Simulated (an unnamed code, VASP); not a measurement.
# CsCl: VASP beside the unnamed code

Aim: how closely do two programs agree when they are given the same cell, functional and k mesh?

Program: the unnamed code. Level of theory: plane waves, with VASP 6.6.1 beside it; single point at PBEsol. Results are calculated unless marked as measured.

### Step 1. The structure

It takes space group Pm-3m (No. 221, cubic). Conventional cell: a = 4.123 Å, b = 4.123 Å, c = 4.123 Å, α = 90.00°, β = 90.00°, γ = 90.00°. Nearest to Cs lie 8 Cl at 3.57 Å. Nearest to Cl lie 8 Cs at 3.57 Å. Farther neighbours and most contacts between anions are not listed.

Structure file:

```cif
data_structure
_symmetry_space_group_name_H-M 'P 1'
_symmetry_Int_Tables_number 1
_cell_length_a 4.1230
_cell_length_b 4.1230
_cell_length_c 4.1230
_cell_angle_alpha 90.000
_cell_angle_beta 90.000
_cell_angle_gamma 90.000
_cell_volume 70.09
loop_
_atom_site_label
_atom_site_type_symbol
_atom_site_fract_x
_atom_site_fract_y
_atom_site_fract_z
_atom_site_occupancy
Cs1 Cs 0.00000 0.00000 0.00000 1
Cl2 Cl 0.50000 0.50000 0.50000 1
```

### Step 2. VASP: single point, PBEsol

With cell and atoms fixed, the geometry can't cause a difference; cores, projectors, grids and the points listed under the comparison can.

Lines of VASP's logs that name or quote its potential files are left out.

Contents of INCAR:

```
SYSTEM = CsCl
PREC = Accurate
ENCUT = 400
EDIFF = 1E-05
NELM = 100
ISMEAR = 0
SIGMA = 0.05
LREAL = .FALSE.
ALGO = Normal
GGA = PS
NBANDS = 14
LORBIT = 11
LWAVE = .FALSE.
LCHARG = .FALSE.
KPAR = 4
```

Contents of POSCAR:

```
CsCl
1.0
    4.1230000000      0.0000000000      0.0000000000
    0.0000000000      4.1230000000      0.0000000000
    0.0000000000      0.0000000000      4.1230000000
Cs Cl
1 1
Direct
    0.0000000000      0.0000000000      0.0000000000
    0.5000000000      0.5000000000      0.5000000000
```

Contents of KPOINTS:

```
Automatic mesh
0
Gamma
6 6 6
0 0 0
```

Potentials, in the order of the species: Cs_sv and Cl (PBE family, release 64).

Run with:

```bash
mpirun -np 4 vasp_std
```

Numbers of over 12 decimals in the logs are rounded to 6 here.

What it wrote:

```text
[banner, memory and clock lines left out]
running    4 mpi-ranks, on    1 nodes
 distrk:  each k-point on    1 cores,    4 groups
 distr:  one band on    1 cores,    1 groups

 POSCAR found type information on POSCAR CsCl
 POSCAR found :  2 types and       2 ions
|                                                                             |
|               ----> ADVICE to this user running VASP <----                  |
|                                                                             |
|     You enforced a specific xc type in the INCAR file but a different       |
|     [... a line on the potential file left out ...]
|     I HOPE YOU KNOW WHAT YOU ARE DOING!                                     |
|                                                                             |

 LDA part: xc-table for (Slater+PW92), standard interpolation
 POSCAR, INCAR and KPOINTS ok, starting setup
 FFT: planning ... GRIDC
 FFT: planning ... GRID_SOFT
 FFT: planning ... GRID
 WAVECAR not read
 entering main loop
       N       E                     dE             d eps       ncg     rms          rms(c)
DAV:   1     0.796200071213E+02    0.79620E+02   -0.58559E+03   560   0.797E+02
DAV:   2    -0.138581221545E+01   -0.81006E+02   -0.74870E+02   824   0.156E+02
DAV:   3    -0.715097084634E+01   -0.57652E+01   -0.57411E+01   722   0.449E+01
DAV:   4    -0.720204355494E+01   -0.51073E-01   -0.51066E-01   668   0.529E+00
DAV:   5    -0.720263324676E+01   -0.58969E-03   -0.58969E-03   716   0.565E-01    0.210E+00
DAV:   6    -0.688416507099E+01    0.31847E+00   -0.36369E-01   668   0.364E+00    0.142E+00
DAV:   7    -0.684314072186E+01    0.41024E-01   -0.11715E-01   686   0.196E+00    0.909E-01
DAV:   8    -0.684168099314E+01    0.14597E-02   -0.14649E-02   644   0.790E-01    0.158E-01
DAV:   9    -0.684157239505E+01    0.10860E-03   -0.20428E-03   698   0.268E-01    0.860E-02
DAV:  10    -0.684166661049E+01   -0.94215E-04   -0.24156E-04   620   0.113E-01    0.122E-02
DAV:  11    -0.684167530783E+01   -0.86973E-05   -0.24198E-05   666   0.324E-02
   1 F= -.68416753E+01 E0= -.68416753E+01  d E =-.112217E-19
```

Parts of OUTCAR (step 2):

```text
ion  position               nearest neighbor table
   1  0.000  0.000  0.000-
   2  0.500  0.500  0.500-

  LATTYP: Found a simple cubic cell.
 ALAT       =     4.1230000000

 Subroutine GETGRP returns: Found 48 space group operations
 (whereof 48 operations were pure point group operations)

The static configuration has the point symmetry O_h .

 Found     20 irreducible k-points:

   k-points           NKPTS =     20   k-points in BZ     NKDIM =     20   number of bands    NBANDS=     14

   dimension x,y,z NGX =    28 NGY =   28 NGZ =   28
   dimension x,y,z NGXF=    56 NGYF=   56 NGZF=   56

   ENCUT  =  400.0 eV  29.40 Ry    5.42 a.u.   6.72  6.72  6.72*2*pi/ulx,y,z

   NELECT =      16.0000    total number of electrons

 k-points in reciprocal lattice and weights: Automatic mesh
   0.00000000  0.00000000  0.00000000       0.005
   0.16666667  0.00000000  0.00000000       0.028
   0.33333333  0.00000000  0.00000000       0.028
   0.50000000  0.00000000  0.00000000       0.014
   0.16666667  0.16666667  0.00000000       0.056
   0.33333333  0.16666667  0.00000000       0.111
   0.50000000  0.16666667  0.00000000       0.056
   0.33333333  0.33333333  0.00000000       0.056
   0.50000000  0.33333333  0.00000000       0.056
[...]
0.50000000  0.50000000  0.33333333       0.028
   0.50000000  0.50000000  0.50000000       0.005

 average (electrostatic) potential at core
       1 -49.1030       2 -93.1680

 E-fermi :  -0.1045

 k-point     1 :       0.0000    0.0000    0.0000
  band No.  band energies     occupation
    ...
      4      -6.2501      2.00000
      5      -6.2501      2.00000
      6      -0.4131      2.00000
      7      -0.4131      2.00000
      8      -0.4131      2.00000
      9       4.6352      0.00000
     10       4.8517      0.00000
     11       4.8517      0.00000
     12       9.5882      0.00000
     13       9.5882      0.00000
    ...

 k-point     2 :       0.1667    0.0000    0.0000
  band No.  band energies     occupation
    ...
      4      -6.2146      2.00000
      5      -6.2146      2.00000
      6      -0.7766      2.00000
      7      -0.4718      2.00000
      8      -0.4718      2.00000
      9       5.0395      0.00000
     10       5.2611      0.00000
     11       5.5242      0.00000
     12       9.3604      0.00000
     13       9.3604      0.00000
    ...

 k-point     3 :       0.3333    0.0000    0.0000
  band No.  band energies     occupation
    ...
      4      -6.1412      2.00000
      5      -6.1412      2.00000
      6      -1.3701      2.00000
      7      -0.5943      2.00000
      8      -0.5943      2.00000
      9       5.5309      0.00000
     10       6.4268      0.00000
     11       7.2055      0.00000
     12       9.0934      0.00000
     13       9.0934      0.00000
    ...

  Total       -0.2683118     -0.2683118     -0.2683118      0.0000000      0.0000000     -0.0000000
  in kB       -6.1335285     -6.1335285     -6.1335285      0.0000000      0.0000000     -0.0000000
  external PRESSURE =      -6.1335285 kB  Pullay stress =       0.0000000 kB

  energy-cutoff  :      400.00
  volume of cell :       70.09
      direct lattice vectors                 reciprocal lattice vectors
     4.123000000  0.000000000  0.000000000     0.242541838  0.000000000  0.000000000
     0.000000000  4.123000000  0.000000000     0.000000000  0.242541838  0.000000000
     0.000000000  0.000000000  4.123000000     0.000000000  0.000000000  0.242541838

 POSITION                                       TOTAL-FORCE (eV/Angst)
 -----------------------------------------------------------------------------------
      0.00000      0.00000      0.00000         0.000000      0.000000      0.000000
      2.06150      2.06150      2.06150         0.000000      0.000000      0.000000
 -----------------------------------------------------------------------------------
    total drift:                                0.000000      0.000000      0.000000

  FREE ENERGIE OF THE ION-ELECTRON SYSTEM (eV)
  ---------------------------------------------------
  free  energy   TOTEN  =        -6.8416753078 eV

  energy  without entropy=       -6.8416753078  energy(sigma->0) =       -6.84167531

 total charge
# of ion       s       p       d       tot
------------------------------------------
    1        1.852   4.692   0.031   6.575
    2        1.581   3.515   0.000   5.096
--------------------------------------------------
tot          3.433   8.207   0.031  11.671

[... 3 further parts left out ...]
```

The run ends at a pressure of -0.61 GPa.

### Step 3. The unnamed code: single point, PBEsol

The unnamed code runs on its default PAW (the set named soft_2) files.

The same cell, functional, mesh and smearing now go to the unnamed code, which takes its cutoff from its data sets.

Contents of input.yaml:

```yaml
crystal:
  lattice:
    - [4.123, 0.0, 0.0]
    - [0.0, 4.123, 0.0]
    - [0.0, 0.0, 4.123]
  atoms:
    - { symbol: Cs, position: [0.0, 0.0, 0.0] }
    - { symbol: Cl, position: [0.5, 0.5, 0.5] }
hamiltonian:
  xc: pbesol
  pseudopotentials: { kind: paw }
kpoints:
  mp_grid: { grid: [6, 6, 6] }
scf:
  occupations: { method: gaussian, width: 0.05 }
  n_extra_bands: 4
output:
  forces: true
  stress: true
  eigenvalues: true
```

Run with:

```bash
dft run input.yaml --threads 2 --pin off --max-ram 4608MiB --backend cpu --events-out ev --progress --plain --runs-dir out
```

What it wrote:

```text
scf.n_extra_bands = 4 over 8 filled bands (N_el = 16.0): the run solves 12 bands
Engine: dft, x86_64-unknown-linux-gnu
Pseudopotentials: kind: paw
Pseudopotential: Cs, paw, valence charge 9, recommended cutoff 420 eV (normal), Cs.paw
Pseudopotential: Cl, paw, valence charge 7, recommended cutoff 420 eV (normal), Cl.paw
Functional definition: PBEsol
  exchange = pbesol_x
  correlation = pbesol_c
Crystal: 2 atoms, lattice volume = 70.087 Å³
Basis set: ecut = 420 eV, 1357 PW (Γ), exchange–correlation on 60×60×60 points (8 copies of the dense FFT grid, shifted against one another)
Bands: 12, of which v1, the nominal top of the filled ones, is band 8 counted from 1 (7 counted from 0)
Symmetry: 48 space group operations
Space group: Pm-3m (ITA 221), of the structure as read, at distance tolerance 4.1e-5 Å
k-points: 20 of 216
Non-local potential: Cs, projectors of the file, l = 0: 3, l = 1: 2, l = 2: 2, l = 3: 2
Non-local potential: Cl, projectors of the file, l = 0: 2, l = 1: 2, l = 2: 2
PAW form: soft (Blöchl's): semilocal exchange-correlation on the pseudo side does not see the compensation charge
PAW frozen core: Cs, regenerated for the run's functional, and the local potential with it (the file was generated under x = pbe(κ = 0.804, μ = 0.219515), c = pbe(β = 0.066725))
PAW frozen core: Cl, regenerated for the run's functional, and the local potential with it (the file was generated under x = pbe(κ = 0.804, μ = 0.219515), c = pbe(β = 0.066725))
PAW one-centre angular grid: Cs, 194 points (default); XC on 64 Gauss nodes
PAW one-centre angular grid: Cl, 110 points (default); XC on 64 Gauss nodes
Initial density: superposition of atomic densities (neutral atoms: chi_scale 0, normalization atom), corrected by the library's trained network
Initial wavefunctions: pseudopotential atomic-orbital guess
Functional: x = pbesol(κ = 0.804, μ = 0.123457), c = pbesol(β = 0.046)
SCF iter   1: F=—  HF=-6650.519039 eV  |F-HF|=—  |Δ(HF+E_count)|=         —  Δρ=3.30e-3  dr2=1.26e-2  ethr=1.77e-3  ⟨swp⟩=7.5  Hψ=1641  notcnv=0
preconditioner: auto → none  [insulator: Δε(μ)=4.979 eV  Ē_g=11.985 eV  σ=0.050 eV  W_gap=1.00  n_scr=6 (ndim 8)  ℏωp=16.6 eV  f_vac=0.000  D(μ)=0.00/eV (n_scr^D=0)  ε∞_Penn≈2.9]
SCF iter   2: F=—  HF=-6650.515999 eV  |F-HF|=—  |Δ(HF+E_count)|=   3.04e-3  Δρ=1.10e-3  dr2=6.35e-4  ethr=7.86e-5  ⟨swp⟩=2.0  Hψ=617  notcnv=0
SCF iter   3: F=—  HF=-6650.515972 eV  |F-HF|=—  |Δ(HF+E_count)|=   2.72e-5  Δρ=4.86e-4  dr2=1.22e-4  ethr=3.97e-6  ⟨swp⟩=2.2  Hψ=345  notcnv=0
SCF iter   4: F=—  HF=-6650.516028 eV  |F-HF|=—  |Δ(HF+E_count)|=   5.60e-5  Δρ=1.10e-4  dr2=6.18e-6  ethr=7.63e-7  ⟨swp⟩=2.0  Hψ=380  notcnv=0
SCF iter   5: F=—  HF=-6650.516032 eV  |F-HF|=—  |Δ(HF+E_count)|=   4.09e-6  Δρ=1.24e-5  dr2=7.30e-8  ethr=3.87e-8  ⟨swp⟩=2.5  Hψ=411  notcnv=0
SCF iter   6: F=-6650.516032 eV  HF=-6650.516032 eV  |F-HF|=2.67e-10  |Δ(HF+E_count)|=   1.04e-7  Δρ=1.26e-6  dr2=2.09e-9  ethr=4.56e-10  ⟨swp⟩=3.1  Hψ=974  notcnv=0
SCF 1 converged in 6 iterations: F = -6650.516032 eV  dr2 = 2.09e-9
  greatest PAW one-centre occupation: 0.926 electrons in one spin orbital (limit 2), on the Cs atom at site 0 (counted from 0), in its partial waves of l = 0
SCF converged after 6 iterations
Free energy (F): -6650.516032 eV
Harris-Foulkes:  -6650.516032 eV  (|F-HF|=2.67e-10)
Internal energy: -6650.516032 eV  (E = F + TS)
E sigma→0 (E₀):  -6650.516032 eV
Fermi energy:    5.444287 eV
--- Per-component energies (eV) ---
  E_band       = -55.563549
  E_kinetic    = 303.766461
  E_local      = -426.635756  (includes V_loc(G=0)·N_el)
  E_nonlocal   = 60.048884
  E_hartree    = 137.486488
  E_xc         = -279.550917
  E_vxc        = -248.691599  (∫ρ·V_xc dr)
  E_paw        = -5625.300044  (= ΣΔE_a)
  E_vpaw       = -19.025482  (= ΣTr[D̂ρ^β])
  E_aug_tail   = 0.000093  (compensation charges beyond the density's cutoff)
  E_ewald      = -820.553834
  E_core_change = 0.222592  (= ΣΔE_core)
  E_smearing   = -0.000000  (= −TS)
  E_closure    = 0.000000  (closes the sum)
  Σ components = -6650.516032   (vs F -6650.516032, Δ=0.00e0)
--- Forces (eV/Å), atoms counted from 1 ---
  atom   1  Cs    -0.00000000     0.00000000     0.00000000
  atom   2  Cl     0.00000000    -0.00000000     0.00000000
  max |Σ_I F_I| component: 7.56e-31 eV/Å
--- Stress (GPa, compression-positive) ---
       -0.666490      -0.000000       0.000000
        0.000000      -0.666490       0.000000
       -0.000000       0.000000      -0.666490
  P = ⅓ Tr σ = -0.6665 GPa (-6.665 kbar)
--- Band table (eV; the first three rows and the last of 20) ---
  k-point 0: bands = [... 4 lower, -2.9094, 2.9145, 2.9145, 2.9145, 7.9735, 8.1901, 8.1901, 12.9072]
  k-point 1: bands = [... 4 lower, -2.8738, 2.5530, 2.8571, 2.8571, 8.3753, 8.5979, 8.8534, 12.6599]
  k-point 2: bands = [... 4 lower, -2.8002, 1.9626, 2.7371, 2.7371, 8.8648, 9.7591, 10.5280, 12.4069]
  k-point 19: bands = [... 4 lower, -3.4526, 1.7902, 1.7902, 1.7902, 11.3366, 11.3366, 11.3366, 13.1963]
```

Run time: 0.71 s. Hardware: 2 threads of AMD EPYC 7B13 (Zen 3), shared host; peak memory 0.35 GiB.

The run ends at a pressure of -0.67 GPa.

### Step 4. Comparison

Known differences besides the potentials themselves: the cutoff is 420 eV in the unnamed code and 400 eV in VASP; the unnamed code makes its cores anew for this functional, VASP keeps those of its PBE data sets; VASP leaves aspherical gradient terms in its spheres out (LASPH is not set), the unnamed code keeps them. Total energies have different zeros and are not compared.

Compared:

```
              quantity  unnamed  VASP  difference
        pressure (GPa)   -0.67  -0.61       -0.05
gap on the k mesh (eV)   5.059  5.048      +0.011
```

A gap on the mesh is an upper bound, since the band edges may lie between its points.

### Step 5. Outcome

- difference in gap on the k mesh (single point, PBEsol): 0.011 eV

The difference in gap on the k mesh is 0.011 eV (single point, PBEsol), within the 0.08 eV picked in this series as the mark of a large difference. Such differences can come from data sets, numerical settings and the points named under the comparisons, not from the functional's error against experiment.

[Lines on the potential files, build, host, timing and source positions are cut from VASP's logs without a mark.]

[Logs are printed without paths, hosts, clocks, repeated set-up lines and the standing remarks that a program may print on its own settings, such as how far it seeks lower states.]

[Hosts, paths, dates, database ids (printed as entryN), source tags and the programs' standing remarks are cut or masked in the printed files.]
